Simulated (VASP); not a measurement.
# HfZn (Pm-3m) in VASP: single point with PBEsol

Aim: the single point of HfZn with PBEsol.

Everything below comes from runs of VASP 6.6.1. Logs are shortened: lines on timing, memory, paths and dates and some standing lists are left out, and cuts for length are marked.

## 1. The cell of the first run

Symmetry: Pm-3m, No. 221, cubic system. The conventional cell has a = 3.275 Å, b = 3.275 Å, c = 3.275 Å, α = 90.00°, β = 90.00°, γ = 90.00°. Within 3.7 Å of Hf (site symmetry m-3m) lie 8 Zn at 2.84 Å and 6 Hf at 3.28 Å. Within 3.7 Å of Zn (site symmetry m-3m) lie 8 Hf at 2.84 Å and 6 Zn at 3.28 Å.

## 2. Single point, PBEsol

INCAR reads:

```
PREC = Accurate
ENCUT = 500
EDIFF = 1E-6
ISMEAR = -1
SIGMA = 0.05
LREAL = F
LASPH = T
NELM = 120
ALGO = Normal
ISIF = 2
LWAVE = F
LCHARG = F
GGA = PS
NBANDS = 18
GGA_COMPAT = F
```

KPOINTS reads:

```
Automatic mesh
0
Gamma
  8 8 8
```

POSCAR reads:

```
HfZn
1.0
    3.2751050000      0.0000000000      0.0000000000
    0.0000000000      3.2751050000      0.0000000000
    0.0000000000      0.0000000000      3.2751050000
Hf Zn
1 1
Direct
    0.5000000000      0.5000000000      0.5000000000
    0.0000000000      0.0000000000      0.0000000000
```

Potentials or basis: VASP PAW PBE potentials, release 64 (Hf_pv, Zn).

On the command line:

```
$ cat potpaw_PBE.64/Hf_pv/POTCAR potpaw_PBE.64/Zn/POTCAR > POTCAR
$ mpirun -np 1 vasp_std > vasp.out
```

OUTCAR:

```text
PREC = Accurate
   ENCUT = 500
   EDIFF = 1E-6
   ISMEAR = -1
   LREAL = F
   LASPH = T
   NELM = 120
   ISIF = 2
   GGA = PS

 ion  position               nearest neighbor table
   1  0.500  0.500  0.500-   2 2.84   2 2.84   2 2.84   2 2.84   2 2.84   2 2.84   2 2.84   2 2.84

   2  0.000  0.000  0.000-   1 2.84   1 2.84   1 2.84   1 2.84   1 2.84   1 2.84   1 2.84   1 2.84

  LATTYP: Found a simple cubic cell.
 ALAT       =     3.2751050000

  Lattice vectors:

 A1 = (   3.2751050000,   0.0000000000,   0.0000000000)
 A2 = (   0.0000000000,   3.2751050000,   0.0000000000)
 A3 = (   0.0000000000,   0.0000000000,   3.2751050000)

Analysis of symmetry for initial positions (statically):
=====================================================================
 Subroutine PRICEL returns:
 Original cell was already a primitive cell.

 Routine SETGRP: Setting up the symmetry group for a
 simple cubic supercell.

 Subroutine GETGRP returns: Found 48 space group operations
 (whereof 48 operations were pure point group operations)
 out of a pool of 48 trial point group operations.

The static configuration has the point symmetry O_h .

Analysis of symmetry for dynamics (positions and initial velocities):
=====================================================================
 Subroutine PRICEL returns:
 Original cell was already a primitive cell.

 Routine SETGRP: Setting up the symmetry group for a
 simple cubic supercell.

 Subroutine GETGRP returns: Found 48 space group operations
 (whereof 48 operations were pure point group operations)
 out of a pool of 48 trial point group operations.

The dynamic configuration has the point symmetry O_h .

 Subroutine INISYM returns: Found 48 space group operations
 (whereof 48 operations are pure point group operations),
 and found     1 'primitive' translations

----------------------------------------------------------------------------------------

                                     Primitive cell

  volume of cell :      35.1298

  direct lattice vectors                    reciprocal lattice vectors
     3.275105000  0.000000000  0.000000000     0.305333722  0.000000000  0.000000000
     0.000000000  3.275105000  0.000000000     0.000000000  0.305333722  0.000000000
     0.000000000  0.000000000  3.275105000     0.000000000  0.000000000  0.305333722

  length of vectors
     3.275105000  3.275105000  3.275105000     0.305333722  0.305333722  0.305333722

  position of ions in fractional coordinates (direct lattice)
     0.500000000  0.500000000  0.500000000
     0.000000000  0.000000000  0.000000000

  ion indices of the primitive-cell ions
   primitive index   ion index
                 1           1
                 2           2

----------------------------------------------------------------------------------------

 KPOINTS: Automatic mesh

Automatic generation of k-mesh.
 Grid dimensions read from file:
 generate k-points for:    8    8    8

 Generating k-lattice:

  Cartesian coordinates                     Fractional coordinates (reciprocal lattice)
     0.038166715  0.000000000  0.000000000     0.125000000  0.000000000  0.000000000
     0.000000000  0.038166715  0.000000000     0.000000000  0.125000000  0.000000000
     0.000000000  0.000000000  0.038166715     0.000000000  0.000000000  0.125000000

  Length of vectors
     0.038166715  0.038166715  0.038166715

  Shift w.r.t. Gamma in fractional coordinates (k-lattice)
     0.000000000  0.000000000  0.000000000

 Subroutine IBZKPT returns following result:
 ===========================================

 Found     35 irreducible k-points:

 Following reciprocal coordinates:
            Coordinates               Weight
  0.000000  0.000000  0.000000      1.000000
  0.125000  0.000000  0.000000      6.000000
  0.250000  0.000000  0.000000      6.000000
  0.375000  0.000000  0.000000      6.000000
  0.500000  0.000000  0.000000      3.000000
  0.125000  0.125000  0.000000     12.000000
[... 16 lines left out ...]
  0.375000  0.375000  0.125000     24.000000
  0.500000  0.375000  0.125000     24.000000
 [... further k-points ...]
   k-points           NKPTS =     35   k-points in BZ     NKDIM =     35   number of bands    NBANDS=     18
   number of dos      NEDOS =    301   number of ions     NIONS =      2
   total plane-waves  NPLWV =  13824
   dimension x,y,z NGX =    24 NGY =   24 NGZ =   24
   dimension x,y,z NGXF=    48 NGYF=   48 NGZF=   48
   ions per type =               1   1
   NGX,Y,Z   is equivalent  to a cutoff of  12.18, 12.18, 12.18 a.u.
   NGXF,Y,Z  is equivalent  to a cutoff of  24.37, 24.37, 24.37 a.u.
 SYSTEM =  unknown system
   PREC   = accura    normal or accurate (medium, high low for compatibility)
   ISTART =      0    job   : 0-new  1-cont  2-samecut
   ICHARG =      2    charge: 1-file 2-atom 10-const
   ISPIN  =      1    spin polarized calculation?
   LNONCOLLINEAR =      F non collinear calculations
   LSORBIT =      F    spin-orbit coupling
   LASPH  =      T    aspherical Exc in radial PAW
   ENCUT  =  500.0 eV  36.75 Ry    6.06 a.u.   5.97  5.97  5.97*2*pi/ulx,y,z
   NELM   =    120;   NELMIN=  2; NELMDL= -5     # of ELM steps
   EDIFF  = 0.1E-05   stopping-criterion for ELM
   LREAL  =      F    real-space projection
   EDIFFG = 0.1E-04   stopping-criterion for IOM
   NSW    =      0    number of steps for IOM
   IBRION =     -1    ionic relax: 0-MD 1-quasi-New 2-CG
   NFREE  =      0    steps in history (QN), initial steepest desc. (CG)
   ISIF   =      2    stress and relaxation
   ISYM   =      2    0-nonsym 1-usesym 2-fastsym
   POTIM  = 0.5000    time-step for ionic-motion
   TEBEG  =    0.0;   TEEND  =   0.0 temperature during run
   PSTRESS=    0.0 pullay stress
   NELECT =      22.0000    total number of electrons
   NUPDOWN=      -1.0000    fix difference up-down
   EMIN   =  10.00;   EMAX   =-10.00  energy-range for DOS
   EFERMI =   0.00;   METHOD = LEGACY
   ISMEAR =    -1;   SIGMA  =   0.05  broadening in eV -4-tet -1-fermi 0-gaus
   EFERMI_NEDOS =   21; number of points for ismear=-14 and -15
   IALGO  =     38    algorithm
   IMIX   =      4    mixing-type and parameters
     AMIX     =   0.40;   BMIX     =  1.00
     AMIX_MAG =   1.60;   BMIX_MAG =  1.00
  volume/ion in A,a.u.               =      17.56       118.53
  Fermi-wavevector in a.u.,A,eV,Ry     =   1.400631  2.646809 26.691475  1.961768
  Thomas-Fermi vector in A             =   2.523573
   LORBIT       =      0    0 simple, 1 ext, 2 COOP (PROOUT), +10 PAW based schemes
   GGA     = PS    functional components
   LHFCALC =     F    Hartree Fock is set to
   AEXX    =    0.0000 exact exchange contribution
   IVDW    =     0    specifies the selected vdW correction
   LEPSILON=     F    determine dielectric tensor
   LRPA    =     F    only Hartree local field effects (RPA)
 non-spin polarized calculation
  energy-cutoff  :      500.00
  volume of cell :       35.13
 maximum number of plane-waves:       912
 NGX is ok and might be reduce to    24
   NGX = 11   NGY = 11   NGZ = 11

 number of electron      21.9999990 magnetization

 Free energy of the ion-electron system (eV)
  ---------------------------------------------------
  ext. energy  EPLUGINS =         0.00000000
  ---------------------------------------------------
  free energy    TOTEN  =       -12.52827126 eV

  energy without entropy =      -12.52457163  energy(sigma->0) =      -12.52642144

 E-fermi :   4.3621     XC(G=0): -11.8649

 val. band max:        4.2733560102   @ k =   0.5000   0.1250   0.1250
 cond. band min:       4.4124416304   @ k =   0.5000   0.2500   0.0000
 fundamental gap:      0.1390856202
 Fermi energy:         4.3620811318

 k-point     1 :       0.0000    0.0000    0.0000
  band No.  band energies     occupation
      1     -26.2084      2.00000
      2     -26.2084      2.00000
      3     -26.2084      2.00000
      4      -4.6707      2.00000
      5      -3.2032      2.00000
      6      -3.2032      2.00000
[... 10 lines left out ...]
     17       9.8062      0.00000
     18      14.9091      0.00000

 k-point     2 :       0.1250    0.0000    0.0000
  band No.  band energies     occupation
      1     -26.2585      2.00000
      2     -26.2043      2.00000
      3     -26.2043      2.00000
      4      -4.3824      2.00000
      5      -3.1794      2.00000
      6      -3.1507      2.00000
[... 10 lines left out ...]
     17      11.0817      0.00000
     18      15.8162      0.00000

 k-point     3 :       0.2500    0.0000    0.0000
  band No.  band energies     occupation
      1     -26.3776      2.00000
      2     -26.1943      2.00000
      3     -26.1943      2.00000
      4      -3.5781      2.00000
      5      -3.1216      2.00000
      6      -3.0045      2.00000
[... 10 lines left out ...]
     17      12.9170      0.00000
     18      15.1807      0.00000

 k-point     4 :       0.3750    0.0000    0.0000
  band No.  band energies     occupation
      1     -26.4940      2.00000
      2     -26.1844      2.00000
      3     -26.1844      2.00000
      4      -3.0631      2.00000
      5      -2.9956      2.00000
      6      -2.8664      2.00000
[... 375 lines left out ...]
      4      -3.1215      2.00000
      5      -3.0006      2.00000
      6      -2.9412      2.00000
[... 10 lines left out ...]
     17      13.0482      0.00000
     18      14.7076      0.00000

 k-point    23 :       0.3750    0.3750    0.1250
  band No.  band energies     occupation
      1     -26.4528      2.00000
      2     -26.4477      2.00000
      3     -26.2053      2.00000
      4      -3.1833      2.00000
      5      -3.0289      2.00000
      6      -2.9719      2.00000
[... 10 lines left out ...]
     17      12.3173      0.00000
     18      14.8933      0.00000

 k-point    24 :       0.5000    0.3750    0.1250
  band No.  band energies     occupation
      1     -26.4953      2.00000
      2     -26.4439      2.00000
      3     -26.2007      2.00000
      4      -3.2130      2.00000
      5      -3.0432      2.00000
      6      -2.9796      2.00000
[... 10 lines left out ...]
     17      11.8955      0.00000
     18      14.8723      0.00000

 [... further k-points ...]

------------------------ aborting loop because EDIFF is reached ----------------------------------------

  FORCE on cell =-STRESS in cart. coord.  units (eV):
  Direction    XX          YY          ZZ          XY          YZ          ZX
  --------------------------------------------------------------------------------------
  -------------------------------------------------------------------------------------
  Total       -0.5060607     -0.5060607     -0.5060607     -0.0000000      0.0000000     -0.0000000
  in kB      -23.0800893    -23.0800893    -23.0800893     -0.0000000      0.0000000     -0.0000000
  external PRESSURE =     -23.0800893 kB  Pullay stress =       0.0000000 kB

 VOLUME and BASIS-vectors are now :
 -----------------------------------------------------------------------------
  energy-cutoff  :      500.00
  volume of cell :       35.13
      direct lattice vectors                 reciprocal lattice vectors
     3.275105000  0.000000000  0.000000000     0.305333722  0.000000000  0.000000000
     0.000000000  3.275105000  0.000000000     0.000000000  0.305333722  0.000000000
     0.000000000  0.000000000  3.275105000     0.000000000  0.000000000  0.305333722

 POSITION                                       TOTAL-FORCE (eV/Angst)
 -----------------------------------------------------------------------------------
      1.63755      1.63755      1.63755         0.000000      0.000000      0.000000
      0.00000      0.00000      0.00000         0.000000      0.000000      0.000000
 -----------------------------------------------------------------------------------
    total drift:                                0.000000      0.000000     -0.000000

  FREE ENERGIE OF THE ION-ELECTRON SYSTEM (eV)
  ---------------------------------------------------
  free  energy   TOTEN  =       -12.5282712612 eV

  energy  without entropy=      -12.5245716263  energy(sigma->0) =      -12.52642144
```

Wall time 8.8 s (1 thread of Intel Xeon Platinum 8559C (Emerald Rapids), shared host); peak memory 0.15 GiB.

What came out:

```
Free energy            : -12.5283 eV
Pressure               : -2.3 GPa
Band gap on the k mesh : zero (bands 11 and 12 overlap by 0.76 eV)
```

Caveat: the PAW data sets were made with another functional, which shifts forces and pressure a little; spin-orbit coupling is left out, which moves the levels of the heavy elements.
